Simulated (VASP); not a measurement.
TaCu2N2: work function with PBE

Slab: TaCu2N2, a slab with vacuum.

```
Cu N Ta
1.0
     3.13600    0.00000    0.00000
    -1.56800    2.71586    0.00000
     0.00000    0.00000   20.81267
Cu N Ta
2 2 1
Direct
  0.66667 0.33333 0.36036
  0.33333 0.66667 0.63964
  0.66667 0.33333 0.46006
  0.33333 0.66667 0.53994
  0.00000 0.00000 0.50000
```

The cell isn't the ideal one: the (0 0 1) slab of TaCuN2, cut from the database cell, not relaxed.

| Item | Value |
| --- | --- |
| Program | VASP 6.6.1 |
| Task | work function |
| Functional | PBE |
| Potentials or basis | VASP PAW PBE potentials, release 64 (Cu, N, Ta_pv) |
| Cutoff | 520 eV |
| k mesh | 10 × 10 × 1 |
| Occupations | gaussian, width 0.05 eV |
| Spin | no spin polarisation |
| Dipole correction | yes |
| Further INCAR settings | ALGO = Fast; EDIFF = 1e-06 |

The largest force is 6.094 eV/Å, the band gap on the k mesh is none (metal or under the smearing width) and the work function of the upper face is 4.78 eV. The work function of the lower face is 4.78 eV.

Forces in eV/Å, atoms in the order of the input:
```
Cu   0.000  0.000  0.816
Cu   0.000  0.000 -0.816
N    0.000  0.000 -6.094
N    0.000  0.000  6.094
Ta   0.000  0.000  0.000
```

Levels at points of the mesh, in eV from the Fermi level:
| k point | band 18 | band 19 | band 20 | band 21 | band 22 | band 23 | band 24 | band 25 |
| --- | --- | --- | --- | --- | --- | --- | --- | --- |
| (0.00, 0.00, 0.00) | -1.47 | -1.47 | -1.00 | -0.46 | -0.27 | -0.27 | 1.63 | 1.63 |
| (0.50, 0.00, 0.00) | -1.26 | -1.23 | -1.09 | -0.62 | 1.25 | 2.18 | 2.64 | 3.46 |

Wall time 120 s on 1 thread of Intel(R) Xeon(R) Platinum 8259CL CPU @ 2.50GHz (Skylake/Cascade Lake), on a shared host, peak memory 0.32 GiB.

Caveat: the run has no spin polarisation. The run has no spin-orbit coupling, so splittings on Ta are missing.
